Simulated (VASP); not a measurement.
# YTl (Pm-3m) in VASP: notebook

One crystal, YTl, is run at these levels: PBEsol; tasks: single point, relaxation of cell and atoms.

Everything below comes from runs of VASP 6.6.1. Logs are shortened: lines on timing, memory, paths and dates and some standing lists are left out, and cuts for length are marked.

### 1 The crystal as given

Symmetry: Pm-3m, No. 221, cubic system. Conventional cell: a = 3.736 Å, b = 3.736 Å, c = 3.736 Å, α = 90.00°, β = 90.00°, γ = 90.00°. Around Y (site symmetry m-3m) lie 8 Tl at 3.24 Å. Tl (site symmetry m-3m) has 8 Y at 3.24 Å as nearest neighbours.

### 2 Single point, PBEsol

The input, INCAR:

```
PREC = Accurate ; ENCUT = 520
EDIFF = 1E-6 ; ISMEAR = 0
SIGMA = 0.1 ; LREAL = F
LASPH = T ; NELM = 80
ALGO = Normal ; ISIF = 2
LWAVE = F ; LCHARG = T
GGA = PS ; LELF = T
LVHAR = T ; NBANDS = 19
```

The input, KPOINTS:

```
Automatic mesh
0
Gamma
  12 12 12
```

The input, POSCAR:

```
YTl
1.0
    3.7358278331      0.0000000000      0.0000000000
    0.0000000000      3.7358278331      0.0000000000
    0.0000000000      0.0000000000      3.7358278331
Y Tl
1 1
Direct
    0.5000000000      0.5000000000      0.5000000000
    0.0000000000      0.0000000000      0.0000000000
```

Potentials or basis: VASP PAW PBE potentials, release 64 (Y_sv, Tl_d).

On the command line:

```
> cat potpaw_PBE.64/Y_sv/POTCAR potpaw_PBE.64/Tl_d/POTCAR > POTCAR
> mpirun -np 1 vasp_std > vasp.out
```

OUTCAR:

```text
PREC = Accurate
   ENCUT = 520
   EDIFF = 1E-6
   ISMEAR = 0
   LREAL = F
   LASPH = T
   NELM = 80
   ISIF = 2
   GGA = PS

 ion  position               nearest neighbor table
   1  0.500  0.500  0.500-   2 3.24   2 3.24   2 3.24   2 3.24   2 3.24   2 3.24   2 3.24   2 3.24

   2  0.000  0.000  0.000-   1 3.24   1 3.24   1 3.24   1 3.24   1 3.24   1 3.24   1 3.24   1 3.24

  LATTYP: Found a simple cubic cell.
 ALAT       =     3.7358278331

  Lattice vectors:

 A1 = (   3.7358278331,   0.0000000000,   0.0000000000)
 A2 = (   0.0000000000,   3.7358278331,   0.0000000000)
 A3 = (   0.0000000000,   0.0000000000,   3.7358278331)

Analysis of symmetry for initial positions (statically):
=====================================================================
 Subroutine PRICEL returns:
 Original cell was already a primitive cell.

 Routine SETGRP: Setting up the symmetry group for a
 simple cubic supercell.

 Subroutine GETGRP returns: Found 48 space group operations
 (whereof 48 operations were pure point group operations)
 out of a pool of 48 trial point group operations.

The static configuration has the point symmetry O_h .

Analysis of symmetry for dynamics (positions and initial velocities):
=====================================================================
 Subroutine PRICEL returns:
 Original cell was already a primitive cell.

 Routine SETGRP: Setting up the symmetry group for a
 simple cubic supercell.

 Subroutine GETGRP returns: Found 48 space group operations
 (whereof 48 operations were pure point group operations)
 out of a pool of 48 trial point group operations.

The dynamic configuration has the point symmetry O_h .

 Subroutine INISYM returns: Found 48 space group operations
 (whereof 48 operations are pure point group operations),
 and found     1 'primitive' translations

----------------------------------------------------------------------------------------

                                     Primitive cell

  volume of cell :      52.1387

  direct lattice vectors                    reciprocal lattice vectors
     3.735827833  0.000000000  0.000000000     0.267678288  0.000000000  0.000000000
     0.000000000  3.735827833  0.000000000     0.000000000  0.267678288  0.000000000
     0.000000000  0.000000000  3.735827833     0.000000000  0.000000000  0.267678288

  length of vectors
     3.735827833  3.735827833  3.735827833     0.267678288  0.267678288  0.267678288

[... 79 lines left out ...]
   NELM   =     80;   NELMIN=  2; NELMDL= -5     # of ELM steps
   EDIFF  = 0.1E-05   stopping-criterion for ELM
   LREAL  =      F    real-space projection
   EDIFFG = 0.1E-04   stopping-criterion for IOM
   NSW    =      0    number of steps for IOM
   IBRION =     -1    ionic relax: 0-MD 1-quasi-New 2-CG
   NFREE  =      0    steps in history (QN), initial steepest desc. (CG)
   ISIF   =      2    stress and relaxation
   ISYM   =      2    0-nonsym 1-usesym 2-fastsym
   POTIM  = 0.5000    time-step for ionic-motion
   TEBEG  =    0.0;   TEEND  =   0.0 temperature during run
   PSTRESS=    0.0 pullay stress
   NELECT =      24.0000    total number of electrons
   NUPDOWN=      -1.0000    fix difference up-down
   EMIN   =  10.00;   EMAX   =-10.00  energy-range for DOS
   EFERMI =   0.00;   METHOD = LEGACY
   ISMEAR =     0;   SIGMA  =   0.10  broadening in eV -4-tet -1-fermi 0-gaus
   EFERMI_NEDOS =   21; number of points for ismear=-14 and -15
   IALGO  =     38    algorithm
   IMIX   =      4    mixing-type and parameters
     AMIX     =   0.40;   BMIX     =  1.00
     AMIX_MAG =   1.60;   BMIX_MAG =  1.00
  volume/ion in A,a.u.               =      26.07       175.92
  Fermi-wavevector in a.u.,A,eV,Ry     =   1.264033  2.388676 21.739107  1.597779
  Thomas-Fermi vector in A             =   2.397359
   LORBIT       =      0    0 simple, 1 ext, 2 COOP (PROOUT), +10 PAW based schemes
   GGA     = PS    functional components
   LHFCALC =     F    Hartree Fock is set to
   AEXX    =    0.0000 exact exchange contribution
   IVDW    =     0    specifies the selected vdW correction
   LEPSILON=     F    determine dielectric tensor
   LRPA    =     F    only Hartree local field effects (RPA)
 non-spin polarized calculation
 Gauss-broadening in eV      SIGMA  =   0.10
  energy-cutoff  :      520.00
  volume of cell :       52.14
 maximum number of plane-waves:      1420
 NGX is ok and might be reduce to    28
   NGX = 13   NGY = 13   NGZ = 13

 number of electron      24.0000012 magnetization

 Free energy of the ion-electron system (eV)
  ---------------------------------------------------
  ext. energy  EPLUGINS =         0.00000000
  ---------------------------------------------------
  free energy    TOTEN  =       -10.37658380 eV

  energy without entropy =      -10.36837424  energy(sigma->0) =      -10.37247902

 E-fermi :   6.0572     XC(G=0): -10.6802

 val. band max:        6.0491175752   @ k =   0.4167   0.0000   0.0000
 cond. band min:       6.0582268632   @ k =   0.5000   0.0000   0.0000
 fundamental gap:      0.0091092879
 Fermi energy:         6.0571649192

 k-point     1 :       0.0000    0.0000    0.0000
  band No.  band energies     occupation
      1     -36.8529      2.00000
      2     -16.7911      2.00000
      3     -16.7911      2.00000
      4     -16.7911      2.00000
      5      -5.6363      2.00000
      6      -5.6363      2.00000
[... 505 lines left out ...]
      6      -5.5094      2.00000
[... 11 lines left out ...]
     18      12.2531      0.00000
     19      12.9159      0.00000

 [... further k-points ...]

------------------------ aborting loop because EDIFF is reached ----------------------------------------

  FORCE on cell =-STRESS in cart. coord.  units (eV):
  Direction    XX          YY          ZZ          XY          YZ          ZX
  --------------------------------------------------------------------------------------
  -------------------------------------------------------------------------------------
  Total       -0.0242367     -0.0242367     -0.0242367      0.0000000     -0.0000000      0.0000000
  in kB       -0.7447713     -0.7447713     -0.7447713      0.0000000     -0.0000000      0.0000000
  external PRESSURE =      -0.7447713 kB  Pullay stress =       0.0000000 kB

 VOLUME and BASIS-vectors are now :
 -----------------------------------------------------------------------------
  energy-cutoff  :      520.00
  volume of cell :       52.14
      direct lattice vectors                 reciprocal lattice vectors
     3.735827833  0.000000000  0.000000000     0.267678288  0.000000000  0.000000000
     0.000000000  3.735827833  0.000000000     0.000000000  0.267678288  0.000000000
     0.000000000  0.000000000  3.735827833     0.000000000  0.000000000  0.267678288

 POSITION                                       TOTAL-FORCE (eV/Angst)
 -----------------------------------------------------------------------------------
      1.86791      1.86791      1.86791         0.000000      0.000000      0.000000
      0.00000      0.00000      0.00000         0.000000      0.000000      0.000000
 -----------------------------------------------------------------------------------
    total drift:                               -0.000000      0.000000      0.000000

  FREE ENERGIE OF THE ION-ELECTRON SYSTEM (eV)
  ---------------------------------------------------
  free  energy   TOTEN  =       -10.3765838007 eV

  energy  without entropy=      -10.3683742406  energy(sigma->0) =      -10.37247902
```

stdout:

```text
POSCAR found type information on POSCAR Y Tl
 POSCAR found :  2 types and       2 ions
 scaLAPACK will be used
 -----------------------------------------------------------------------------
|                                                                             |
|                                                                             |
|     You enforced a specific xc type in the INCAR file but a different       |
|     I HOPE YOU KNOW WHAT YOU ARE DOING!                                     |
|                                                                             |
 -----------------------------------------------------------------------------

 LDA part: xc-table for (Slater+PW92), standard interpolation
 POSCAR, INCAR and KPOINTS ok, starting setup
 FFT: planning ... GRIDC
 FFT: planning ... GRID_SOFT
 FFT: planning ... GRID
 WAVECAR not read
 entering main loop
```

Run time: 30 s. Hardware: 1 thread of Intel Xeon 6975P-C (Granite Rapids), shared host; peak memory 0.23 GiB.

What came out:

| Quantity | Value |
| --- | --- |
| Free energy | -10.3766 eV |
| Pressure | -0.1 GPa |
| Band gap on the k mesh | none (metal or under the smearing width) |

Caveat: the PAW data sets were made with another functional, which shifts forces and pressure a little.

### 3 Relaxation of cell and atoms, PBEsol

This run uses another cell than the first one, of 26.39 Å³/atom, 1.012 times its volume.

The input, INCAR:

```
PREC = Accurate
ENCUT = 600
EDIFF = 1E-6
ISMEAR = 0
SIGMA = 0.1
LREAL = F
LASPH = T
NELM = 60
ALGO = Normal
ISIF = 3
LWAVE = F
LCHARG = F
GGA = PS
IBRION = 2
NSW = 100
EDIFFG = -0.005
```

The input, KPOINTS:

```
regular mesh
0
Gamma
  12 12 12
```

The input, POSCAR:

```
YTl
1.0
    3.7510000000      0.0000000000      0.0000000000
    0.0000000000      3.7510000000      0.0000000000
    0.0000000000      0.0000000000      3.7510000000
Y Tl
1 1
Direct
    0.5000000000      0.5000000000      0.5000000000
    0.0000000000      0.0000000000      0.0000000000
```

Potentials or basis: VASP PAW PBE potentials, release 64 (Y_sv, Tl_d).

On the command line:

```
> cat potpaw_PBE.64/Y_sv/POTCAR potpaw_PBE.64/Tl_d/POTCAR > POTCAR
> mpirun -np 1 vasp_std > vasp.out
```

Wall time 2 min (1 thread of Intel Xeon 6975P-C (Granite Rapids), shared host); peak memory 0.25 GiB.

It converged, with:

```yaml
Free_energy: -10.3769 eV
Relaxed_volume: 26.05 Å³/atom
Relaxed_cell: a = 3.735 Å, b = 3.735 Å, c = 3.735 Å, α = 90.00°, β = 90.00°, γ = 90.00°
Space_group_after_relaxing_to_0.05_Å: Pm-3m (No. 221)
Energy_gained_by_relaxing: 0.8 meV/atom
Ionic_steps: 3
Pressure_after_relaxing: 0.0 GPa
Band_gap_on_the_k_mesh: none (metal or under the smearing width)
```

The path:
| step | energy change (eV) | largest force (eV/Å) | pressure (GPa) | volume (Å³) |
| --- | --- | --- | --- | --- |
| 1 | 0.0000 | 0.0000 | -0.77 | 52.78 |
| 2 | -0.0013 | 0.0000 | 0.35 | 51.81 |
| 3 | -0.0016 | 0.0000 | 0.00 | 52.11 |

Final structure:
```xyz
2
Lattice="3.7350 0.0000 0.0000 0.0000 3.7350 0.0000 0.0000 0.0000 3.7350" Properties=species:S:1:pos:R:3 pbc="T T T"
Y     1.8675    1.8675    1.8675
Tl    0.0000    0.0000    0.0000
```

Levels at points of the mesh, in eV from the Fermi level:
| k point | band 9 | band 10 | band 11 | band 12 | band 13 | band 14 | band 15 | band 16 |
| --- | --- | --- | --- | --- | --- | --- | --- | --- |
| (0.00, 0.00, 0.00) | -11.44 | -9.10 | -0.12 | -0.12 | 3.14 | 3.14 | 3.14 | 3.59 |
| (0.50, 0.00, 0.00) | -11.41 | -6.90 | -4.19 | 0.00 | 0.62 | 0.62 | 3.47 | 4.59 |
| (0.50, 0.50, 0.00) | -11.21 | -6.39 | -1.45 | -1.45 | -0.08 | 2.43 | 2.43 | 4.30 |
| (0.50, 0.50, 0.50) | -11.20 | -4.31 | -2.55 | -2.55 | -2.55 | 4.35 | 4.35 | 4.35 |

Caveat: the PAW data sets were made with another functional, which shifts forces and pressure a little.

### 4 Single point, PBEsol

This run uses another cell than the first one, of 26.39 Å³/atom, 1.012 times its volume.

The input, INCAR:

```
SYSTEM = YTl
PREC = Accurate ; ENCUT = 520
EDIFF = 1E-7 ; ISMEAR = 0
SIGMA = 0.1 ; LREAL = .FALSE.
LASPH = .TRUE. ; NELM = 100
ALGO = Normal ; ISIF = 2
LWAVE = .FALSE. ; LCHARG = .FALSE.
GGA = PS ; NBANDS = 19
```

The input, KPOINTS:

```
regular mesh
0
G
  6 6 6
  0 0 0
```

POSCAR is that of step 3.

On the command line:

```
> cat potpaw_PBE.64/Y_sv/POTCAR potpaw_PBE.64/Tl_d/POTCAR > POTCAR
> mpirun -np 1 vasp_std > vasp.out
```

Run time: 10 s. Hardware: 1 thread of Intel Xeon 6975P-C (Granite Rapids), shared host; peak memory 0.18 GiB.

It converged, with:

```yaml
Free_energy: -10.3434 eV
Pressure: -0.6 GPa
Band_gap_on_the_k_mesh: none (metal or under the smearing width)
```

Levels at points of the mesh, in eV from the Fermi level:
```csv
k point,band 10,band 11,band 12,band 13,band 14,band 15
"(0.00, 0.00, 0.00)",-8.98,-0.07,-0.07,3.16,3.16,3.16
"(0.50, 0.00, 0.00)",-6.82,-4.10,0.06,0.67,0.67,3.47
"(0.50, 0.50, 0.00)",-6.31,-1.39,-1.39,-0.04,2.44,2.44
"(0.50, 0.50, 0.50)",-4.26,-2.46,-2.46,-2.46,4.33,4.33
```

Caveat: the PAW data sets were made with another functional, which shifts forces and pressure a little.

### 5 The runs side by side

```tsv
task	cell	k mesh	cutoff (eV)	gap on the mesh (eV)	pressure (GPa)
single point	Pm-3m, 26.07 Å³/atom	12 × 12 × 12	520	none	-0.1
relaxation of cell and atoms	relaxed	12 × 12 × 12	600	none	0.0
single point	Pm-3m, 26.39 Å³/atom	6 × 6 × 6	520	none	-0.6
```

Alike in all rows: level PBEsol; potentials or basis VASP PAW PBE potentials, release 64 (Y_sv, Tl_d); no spin polarisation; smearing gaussian 0.1 eV.

Caveats: the PAW data sets were made with another functional, which shifts forces and pressure a little.

Absolute energies hang on the potentials; compare differences alone.
